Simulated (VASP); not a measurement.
# Mg3SbAs: accuracy against cost in the SCF solver and plane-wave cutoff

A convergence test on Mg3SbAs: the SCF solver and plane-wave cutoff. The atoms are off their equilibrium sites, so that forces can be compared too. The series runs use PBE, on a cell relaxed with PBE. The SCF solver tried: ALGO = Normal; ALGO = Fast; ALGO = VeryFast; ALGO = All; ALGO = Damped; AMIX = 0.1, BMIX = 0.01; AMIX = 0.8; IMIX = 1, AMIX = 0.2. The plane-wave cutoff tried: ENCUT = 130; ENCUT = 160; ENCUT = 190; ENCUT = 210; ENCUT = 240; ENCUT = 270; ENCUT = 330; ENCUT = 420. The cell is invented: it takes the structure of a Materials Project entry for Mg3BiSb (space group 156 there), with some of its atoms replaced by other elements, volume scaled by an estimate. It may not be a known or stable phase.

Calculated with VASP 6.6.1; PBE; plane waves and PAW (Sb, As, Mg); invented cell.

This is a report of a sequence of runs, with most program output left out.

## Step 1: The starting structure

Before any relaxation, the start is as follows. Symmetry: P3m1, No. 156, trigonal system. Conventional cell: a = 4.422 Å, b = 4.422 Å, c = 6.977 Å, α = 90.00°, β = 90.00°, γ = 120.00°. Sb has 7 Mg at 2.73 to 2.98 Å nearest. Nearest to As lie 7 Mg at 2.77 to 3.00 Å. Nearest to Mg lie 3 Sb at 2.98 Å and 3 As at 3.00 Å. Mg has 3 Sb at 2.73 Å and 1 As at 2.89 Å nearest. Nearest to Mg lie 3 As at 2.77 Å and 1 Sb at 2.80 Å. It derives from Mg3BiSb. it takes the structure of a Materials Project entry for Mg3BiSb (space group 156 there), with some of its atoms replaced by other elements, volume scaled by an estimate. Farther neighbours are not listed.

Structure file:

```xyz
5
Lattice="4.4217 0.0000 0.0000 -2.2109 3.8293 0.0000 0.0000 0.0000 6.9775" Properties=species:S:1:pos:R:3 pbc="T T T"
Sb    0.0000    2.5529    1.5704
As    0.0000    0.0000    5.4399
Mg    2.2109    1.2764    0.0313
Mg    0.0000    0.0000    2.5463
Mg    0.0000    2.5529    4.3669
```

## Step 2: Rough relaxation of the start cell

The start is only an estimate, so a cheap relaxation brings it near a minimum before any careful run. PBE, the usual starting point, adds the gradient of the density.

File INCAR:

```
SYSTEM = Mg3SbAs
PREC = Normal
ENCUT = 400
EDIFF = 1E-05
NELM = 60
ISMEAR = -1
SIGMA = 0.05
LREAL = .FALSE.
ALGO = Fast
GGA = PE
NBANDS = 14
LORBIT = 11
LWAVE = .FALSE.
LCHARG = .FALSE.
KPAR = 2
IBRION = 2
NSW = 40
ISIF = 3
EDIFFG = -0.04
```

File POSCAR:

```
Mg3SbAs
1.0
    4.4217060000      0.0000000000      0.0000000000
   -2.2108530000      3.8293100000      0.0000000000
    0.0000000000      0.0000000000      6.9774670000
Sb As Mg
1 1 3
Direct
    0.3333333300      0.6666666700      0.2250700000
    0.0000000000      0.0000000000      0.7796450000
    0.6666666700      0.3333333300      0.0044930000
    0.0000000000      0.0000000000      0.3649360000
    0.3333333300      0.6666666700      0.6258560000
```

File KPOINTS:

```
Automatic mesh
0
Gamma
4 4 3
0 0 0
```

Potentials, in the order of the species: Sb, As and Mg (PBE family, release 64).

Run with:

```console
mpirun -np 2 vasp_std
```

It took 13 s on 2 MPI ranks of Intel Xeon 6975P-C (Granite Rapids), shared host; peak memory 0.3 GiB.

The gap is read on the k-mesh alone, so it is an upper bound where the band edges lie off the mesh. This relaxation is a rough one on cheap settings, only to bring the start near its minimum. The run keeps the 6 symmetry operations of its start, so it cannot find a distortion of lower symmetry.

The steps of the relaxation:

| step | energy less that of the first step (eV) | largest force (eV/Å) | pressure (GPa) | volume (Å³) |
| --- | --- | --- | --- | --- |
| 1 | 0.0000 | 1.1249 | 1.37 | 118.14 |
| 2 | -0.1188 | 0.6679 | -0.37 | 121.63 |
| 3 | -0.1548 | 0.3947 | -1.71 | 124.97 |
| 4 | -0.2048 | 0.1350 | -0.21 | 121.01 |
| 5 | -0.2066 | 0.0917 | 0.12 | 120.18 |
| 6 | -0.2066 | 0.0865 | 0.17 | 120.08 |
| 7 | -0.2080 | 0.0657 | 0.08 | 120.34 |
| 8 | -0.2086 | 0.0487 | -0.02 | 120.67 |
| 9 | -0.2090 | 0.0296 | 0.01 | 120.62 |

| conventional cell, symmetrised | before | after | change |
| --- | --- | --- | --- |
| a (Å) | 4.422 | 4.463 | +0.9 % |
| b (Å) | 4.422 | 4.463 | +0.9 % |
| c (Å) | 6.977 | 6.992 | +0.2 % |
| volume (Å³/atom) | 23.63 | 24.12 | +2.1 % |

The atoms that moved most (Å, as changes of fractional coordinates times the final cell):

| atom | dx | dy | dz | length |
| --- | --- | --- | --- | --- |
| Mg5 | 0.000 | 0.000 | 0.182 | 0.182 |
| As2 | 0.000 | 0.000 | -0.118 | 0.118 |
| Mg3 | 0.000 | 0.000 | -0.100 | 0.100 |
| Mg4 | 0.000 | 0.000 | 0.081 | 0.081 |
| Sb1 | 0.000 | 0.000 | -0.045 | 0.045 |

Final coordinates:

```cif
data_structure
_symmetry_space_group_name_H-M 'P 1'
_symmetry_Int_Tables_number 1
_cell_length_a 4.4632
_cell_length_b 4.4632
_cell_length_c 6.9919
_cell_angle_alpha 90.000
_cell_angle_beta 90.000
_cell_angle_gamma 120.000
_cell_volume 120.62
loop_
_atom_site_label
_atom_site_type_symbol
_atom_site_fract_x
_atom_site_fract_y
_atom_site_fract_z
_atom_site_occupancy
Sb1 Sb 0.33333 0.66667 0.21861 1
As2 As 0.00000 0.00000 0.76272 1
Mg3 Mg 0.66667 0.33333 0.99024 1
Mg4 Mg 0.00000 0.00000 0.37656 1
Mg5 Mg 0.33333 0.66667 0.65186 1
```

A gap read on the k-mesh alone can miss the band edges.

This step gave:

```
electrons                       : 16
bands                           : 14
irreducible k-points            : 9
symmetry operations             : 6
free energy (TOTEN)             : -15.55 eV
energy at zero smearing         : -15.55 eV
Fermi energy                    : 4.092 eV
pressure                        : 0.01155 GPa
metallic                        : no
valence top at k                : 0, 0, 0
conduction bottom at k          : 0, 0, 0
least direct gap at k           : 0, 0, 0
SCF cycles over all ionic steps : 50
gap on the k-mesh               : 0.3658 eV
least direct gap on the k-mesh  : 0.3658 eV
```

It ends with a largest force of 0.030 eV/Å and a pressure of 0.01 GPa.

## Step 3: SCF solver: ALGO = Normal

All solvers should reach one answer; they differ in cycles and robustness.

File INCAR:

```
SYSTEM = Mg3SbAs
PREC = Accurate
ENCUT = 400
EDIFF = 1E-06
NELM = 100
ISMEAR = -1
SIGMA = 0.05
LREAL = .FALSE.
ALGO = Normal
GGA = PE
NBANDS = 14
LORBIT = 11
LWAVE = .FALSE.
LCHARG = .FALSE.
KPAR = 2
ISIF = 2
```

File POSCAR:

```
Mg3SbAs
1.0
    4.4632346544      0.0000000000      0.0000000000
   -2.2316173272      3.8652748768      0.0000000000
    0.0000000000      0.0000000000      6.9919218561
Sb As Mg
1 1 3
Direct
    0.3354760000      0.6723880000      0.2200730000
   -0.0041690000     -0.0029660000      0.7575540000
    0.6652740000      0.3297350000      0.9972420000
    0.0000900000     -0.0051650000      0.3730790000
    0.3483210000      0.6939510000      0.6556730000
```

File KPOINTS:

```
Automatic mesh
0
Gamma
5 5 3
0 0 0
```

The structure was displaced a little from the last result, to break its symmetry.

Run with:

```console
mpirun -np 2 vasp_std
```

Wall time 18 s (2 MPI ranks); peak memory 0.44 GiB; 26 s of CPU time.

Spin-orbit coupling is off here; with elements this heavy it splits and shifts levels by tenths of an eV or more.

Numbers from this step:

```
SCF cycles                     : 14
irreducible k-points           : 38
symmetry operations            : 1
free energy (TOTEN)            : -15.59 eV
energy at zero smearing        : -15.59 eV
Fermi energy                   : 4.076 eV
pressure                       : 0.3164 GPa
conduction bottom at k         : 0, -0.4, 0.3333
gap on the k-mesh              : 0.3890 eV
least direct gap on the k-mesh : 0.4113 eV
```

The series starts at -3.1181 eV an atom and 0.32 GPa, after 14 cycles in 18 s.

## Step 4: SCF solver: ALGO = Fast

Edit INCAR of step 3 so:

```diff
@@ -8,3 +8,3 @@
 LREAL = .FALSE.
-ALGO = Normal
+ALGO = Fast
 GGA = PE
```

POSCAR is that of step 3.

KPOINTS is that of step 3.

Run with:

```console
mpirun -np 2 vasp_std
```

Elapsed: 18 s, on 2 MPI ranks; peak memory 0.43 GiB; 25 s of CPU time.

Against the first of the series the energy stays within 0.01 meV an atom; the pressure moves by +0.01 GPa, after 14 cycles in 18 s.

## Step 5: SCF solver: ALGO = VeryFast

Edit INCAR of step 4 so:

```diff
@@ -8,3 +8,3 @@
 LREAL = .FALSE.
-ALGO = Fast
+ALGO = VeryFast
 GGA = PE
```

POSCAR is that of step 4.

KPOINTS is that of step 4.

Run with:

```console
mpirun -np 2 vasp_std
```

It took 24 s on 2 MPI ranks; peak memory 0.42 GiB.

Against the first of the series the energy stays within 0.01 meV an atom and the pressure within 0.01 GPa, after 20 cycles in 24 s.

## Step 6: SCF solver: ALGO = All

Edit INCAR of step 5 so:

```diff
@@ -8,3 +8,3 @@
 LREAL = .FALSE.
-ALGO = VeryFast
+ALGO = All
 GGA = PE
```

POSCAR is that of step 5.

KPOINTS is that of step 5.

Run with:

```console
mpirun -np 2 vasp_std
```

Run time: 17 s. Hardware: 2 MPI ranks; peak memory 0.49 GiB.

Against the first of the series the energy stays within 0.01 meV an atom and the pressure within 0.01 GPa, after 14 cycles in 17 s.

## Step 7: SCF solver: ALGO = Damped

Edit INCAR of step 6 so:

```diff
@@ -8,3 +8,3 @@
 LREAL = .FALSE.
-ALGO = All
+ALGO = Damped
 GGA = PE
```

POSCAR is that of step 6.

KPOINTS is that of step 6.

Run with:

```console
mpirun -np 2 vasp_std
```

Wall time 24 s (2 MPI ranks); peak memory 0.49 GiB; 34 s of CPU time.

Against the first of the series the energy stays within 0.01 meV an atom and the pressure within 0.01 GPa, after 22 cycles in 24 s.

## Step 8: SCF solver: AMIX = 0.1, BMIX = 0.01

Edit INCAR of step 7 so:

```diff
@@ -8,3 +8,3 @@
 LREAL = .FALSE.
-ALGO = Damped
+ALGO = Normal
 GGA = PE
@@ -16 +16,3 @@
 ISIF = 2
+AMIX = 0.1
+BMIX = 0.01
```

POSCAR is that of step 7.

KPOINTS is that of step 7.

Run with:

```console
mpirun -np 2 vasp_std
```

Run time: 24 s. Hardware: 2 MPI ranks; peak memory 0.43 GiB; 34 s of CPU time.

Against the first of the series the energy stays within 0.01 meV an atom and the pressure within 0.01 GPa, after 17 cycles in 24 s.

## Step 9: SCF solver: AMIX = 0.8

Edit INCAR of step 8 so:

```diff
@@ -16,3 +16,2 @@
 ISIF = 2
-AMIX = 0.1
-BMIX = 0.01
+AMIX = 0.8
```

POSCAR is that of step 8.

KPOINTS is that of step 8.

Run with:

```console
mpirun -np 2 vasp_std
```

It took 18 s on 2 MPI ranks; peak memory 0.43 GiB.

Against the first of the series the energy stays within 0.01 meV an atom and the pressure within 0.01 GPa, after 13 cycles in 18 s.

## Step 10: SCF solver: IMIX = 1, AMIX = 0.2

Edit INCAR of step 9 so:

```diff
@@ -16,2 +16,3 @@
 ISIF = 2
-AMIX = 0.8
+IMIX = 1
+AMIX = 0.2
```

POSCAR is that of step 9.

KPOINTS is that of step 9.

Run with:

```console
mpirun -np 2 vasp_std
```

Elapsed: 39 s, on 2 MPI ranks; peak memory 0.4 GiB.

Against the first of the series the energy stays within 0.01 meV an atom and the pressure within 0.01 GPa, after 35 cycles in 39 s.

## Step 11: The SCF solver series as a table

This step: convergence of PBE results with the solver; plane waves and PAW; invented cell (VASP 6.6.1).

Derived from the runs above.

Differences are taken from the run with ALGO = Normal. Results of the series, by row:

| setting | status | energy less the reference (meV/atom) | pressure (GPa) | largest force difference (meV/Å) | gap (eV) | SCF cycles | wall time (s) |
| --- | --- | --- | --- | --- | --- | --- | --- |
| ALGO = Normal | converged | 0 | 0.3164 | 0 | 0.389 | 14 | 18.2 |
| ALGO = Fast | converged | -1.78e-4 | 0.3271 | 0.22 | 0.3893 | 14 | 17.8 |
| ALGO = VeryFast | converged | -2.40e-5 | 0.3159 | 0.106 | 0.3889 | 20 | 24 |
| ALGO = All | converged | -8.00e-6 | 0.3163 | 0.251 | 0.389 | 14 | 17.2 |
| ALGO = Damped | converged | -4.82e-4 | 0.3165 | 0.071 | 0.3891 | 22 | 24 |
| AMIX = 0.1, BMIX = 0.01 | converged | -2.10e-4 | 0.3182 | 0.178 | 0.3889 | 17 | 24 |
| AMIX = 0.8 | converged | -3.60e-5 | 0.3132 | 0.098 | 0.3888 | 13 | 17.8 |
| IMIX = 1, AMIX = 0.2 | converged | 3.48e-4 | 0.3153 | 0.288 | 0.3892 | 35 | 39 |

## Step 12: Plane-wave cutoff: ENCUT = 130

This step: PBE; plane waves and PAW (Sb, As, Mg); invented cell (VASP 6.6.1).

The basis grows with ENCUT, and energy and stress both move with it.

Edit INCAR of step 10 so:

```diff
@@ -2,3 +2,3 @@
 PREC = Accurate
-ENCUT = 400
+ENCUT = 130
 EDIFF = 1E-06
@@ -16,3 +16 @@
 ISIF = 2
-IMIX = 1
-AMIX = 0.2
```

POSCAR is that of step 10.

KPOINTS is that of step 10.

Run with:

```console
mpirun -np 2 vasp_std
```

Elapsed: 3.4 s, on 2 MPI ranks; peak memory 0.23 GiB.

This step gave:

```
SCF cycles                     : 13
free energy (TOTEN)            : -15.53 eV
energy at zero smearing        : -15.53 eV
Fermi energy                   : 4.088 eV
pressure                       : -0.2826 GPa
gap on the k-mesh              : 0.3744 eV
least direct gap on the k-mesh : 0.3795 eV
```

The series starts at -3.1067 eV an atom and -0.28 GPa, after 13 cycles in 3.4 s.

## Step 13: Plane-wave cutoff: ENCUT = 160

Edit INCAR of step 12 so:

```diff
@@ -2,3 +2,3 @@
 PREC = Accurate
-ENCUT = 130
+ENCUT = 160
 EDIFF = 1E-06
```

POSCAR is that of step 12.

KPOINTS is that of step 12.

Run with:

```console
mpirun -np 2 vasp_std
```

Run time: 3.8 s. Hardware: 2 MPI ranks; peak memory 0.25 GiB.

Against the run before the energy moves by -3.96 meV an atom and the pressure by +0.33 GPa, after 14 cycles in 3.8 s.

## Step 14: Plane-wave cutoff: ENCUT = 190

Edit INCAR of step 13 so:

```diff
@@ -2,3 +2,3 @@
 PREC = Accurate
-ENCUT = 160
+ENCUT = 190
 EDIFF = 1E-06
```

POSCAR is that of step 13.

KPOINTS is that of step 13.

Run with:

```console
mpirun -np 2 vasp_std
```

The job ended after 4.4 s (2 MPI ranks; peak memory 0.26 GiB).

Against the run before the energy moves by -3.78 meV an atom and the pressure by +0.14 GPa, after 14 cycles in 4.4 s.

## Step 15: Plane-wave cutoff: ENCUT = 210

Edit INCAR of step 14 so:

```diff
@@ -2,3 +2,3 @@
 PREC = Accurate
-ENCUT = 190
+ENCUT = 210
 EDIFF = 1E-06
```

POSCAR is that of step 14.

KPOINTS is that of step 14.

Run with:

```console
mpirun -np 2 vasp_std
```

Run time: 5.2 s. Hardware: 2 MPI ranks; peak memory 0.29 GiB; 8.3 s of CPU time.

Against the run before the energy moves by -1.24 meV an atom and the pressure by +0.05 GPa, after 14 cycles in 5.2 s.

## Step 16: Plane-wave cutoff: ENCUT = 240

Edit INCAR of step 15 so:

```diff
@@ -2,3 +2,3 @@
 PREC = Accurate
-ENCUT = 210
+ENCUT = 240
 EDIFF = 1E-06
```

POSCAR is that of step 15.

KPOINTS is that of step 15.

Run with:

```console
mpirun -np 2 vasp_std
```

Run time: 4.8 s. Hardware: 2 MPI ranks; peak memory 0.3 GiB.

Against the run before the energy moves by -1.11 meV an atom and the pressure by +0.04 GPa, after 14 cycles in 4.8 s.

## Step 17: Plane-wave cutoff: ENCUT = 270

Edit INCAR of step 16 so:

```diff
@@ -2,3 +2,3 @@
 PREC = Accurate
-ENCUT = 240
+ENCUT = 270
 EDIFF = 1E-06
```

POSCAR is that of step 16.

KPOINTS is that of step 16.

Run with:

```console
mpirun -np 2 vasp_std
```

The job ended after 5.2 s (2 MPI ranks; peak memory 0.32 GiB).

Against the run before the energy moves by -0.60 meV an atom and the pressure by +0.02 GPa, after 14 cycles in 5.2 s.

## Step 18: Plane-wave cutoff: ENCUT = 330

Edit INCAR of step 17 so:

```diff
@@ -2,3 +2,3 @@
 PREC = Accurate
-ENCUT = 270
+ENCUT = 330
 EDIFF = 1E-06
```

POSCAR is that of step 17.

KPOINTS is that of step 17.

Run with:

```console
mpirun -np 2 vasp_std
```

The job ended after 10 s (2 MPI ranks; peak memory 0.37 GiB).

Against the run before the energy moves by -0.59 meV an atom and the pressure by +0.01 GPa, after 14 cycles in 10 s.

## Step 19: Plane-wave cutoff: ENCUT = 420

Edit INCAR of step 18 so:

```diff
@@ -2,3 +2,3 @@
 PREC = Accurate
-ENCUT = 330
+ENCUT = 420
 EDIFF = 1E-06
```

POSCAR is that of step 18.

KPOINTS is that of step 18.

Run with:

```console
mpirun -np 2 vasp_std
```

Elapsed: 13 s, on 2 MPI ranks; peak memory 0.43 GiB; 22 s of CPU time.

Against the run before the energy moves by -0.16 meV an atom while the pressure stays within 0.01 GPa, after 14 cycles in 13 s.

## Step 20: The plane-wave cutoff series as a table

This step: convergence of PBE results with the cutoff; plane waves and PAW; invented cell (VASP 6.6.1).

No new run; the numbers come from the runs before.

Differences are taken from the run with ENCUT = 420. Results of the series, by row:

| setting | status | energy less the reference (meV/atom) | pressure (GPa) | largest force difference (meV/Å) | gap (eV) | SCF cycles | wall time (s) |
| --- | --- | --- | --- | --- | --- | --- | --- |
| ENCUT = 130 | converged | 11.44 | -0.2826 | 24.59 | 0.3744 | 13 | 3.4 |
| ENCUT = 160 | converged | 7.479 | 0.05115 | 3.968 | 0.3807 | 14 | 3.8 |
| ENCUT = 190 | converged | 3.696 | 0.193 | 10.53 | 0.3869 | 14 | 4.4 |
| ENCUT = 210 | converged | 2.459 | 0.2417 | 4.444 | 0.3885 | 14 | 5.2 |
| ENCUT = 240 | converged | 1.353 | 0.2856 | 1.269 | 0.3892 | 14 | 4.8 |
| ENCUT = 270 | converged | 0.7492 | 0.3055 | 0.834 | 0.3892 | 14 | 5.2 |
| ENCUT = 330 | converged | 0.1626 | 0.316 | 0.247 | 0.389 | 14 | 10 |
| ENCUT = 420 | converged | 0 | 0.3172 | 0 | 0.389 | 14 | 13 |

## Step 21: Outcome

```yaml
fewest_scf_cycles: AMIX = 0.8 (13)
most_scf_cycles_among_converged_runs: IMIX = 1, AMIX = 0.2 (35)
spread_of_the_pressure_over_the_scf_solver: 0.0139 GPa
spread_of_the_energy_over_the_scf_solver: 8.3e-4 meV/atom
plane_wave_cutoff_from_which_the_energy_stays_within_10_mev_atom_of_the_reference: ENCUT = 160
plane_wave_cutoff_from_which_the_energy_stays_within_1_mev_atom_of_the_reference: ENCUT = 270
plane_wave_cutoff_from_which_the_pressure_stays_within_0p2_gpa_of_the_reference: ENCUT = 190
spread_of_the_pressure_over_the_plane_wave_cutoff: 0.600 GPa
spread_of_the_energy_over_the_plane_wave_cutoff: 11.4 meV/atom
```

**Reading.** All SCF solvers that converged agree within 0.05 meV an atom. No setting beats the 18 s of ALGO = Normal by a fifth or more; the slowest converged run is IMIX = 1, AMIX = 0.2, at 39 s. On a shared host such times are rough. From ENCUT = 270 on, the energy stays within 1 meV an atom of the reference, at 40 % of its time. The pressure holds within 0.2 GPa from ENCUT = 190 on. These cutoffs are 0.6 to 2 times the default of the data sets, about 210 eV; at the default the run is off by +2.5 meV an atom, -0.08 GPa, 4.4 meV/Å in forces, and at 1.3 times by +0.7 meV an atom, -0.01 GPa, 0.8 meV/Å in forces. Energy differences between like cells converge faster than these totals. Differences are taken from the run with ENCUT = 420, which is itself not the exact limit.

[Lines on the potential files, build, host, timing and source positions are cut from VASP's logs without a mark.]

[Logs are printed without paths, hosts, clocks, repeated set-up lines and the standing remarks that a program may print on its own settings, such as how far it seeks lower states.]

[Hosts, paths, dates, database ids (printed as entryN), source tags and the programs' standing remarks are cut or masked in the printed files.]

[A measured line is paired with the nearest computed mode of its activity, which favours agreement.]

[In band tables of VASP the shares of atoms and orbitals are scaled to a sum of 1 inside the atoms' spheres.]
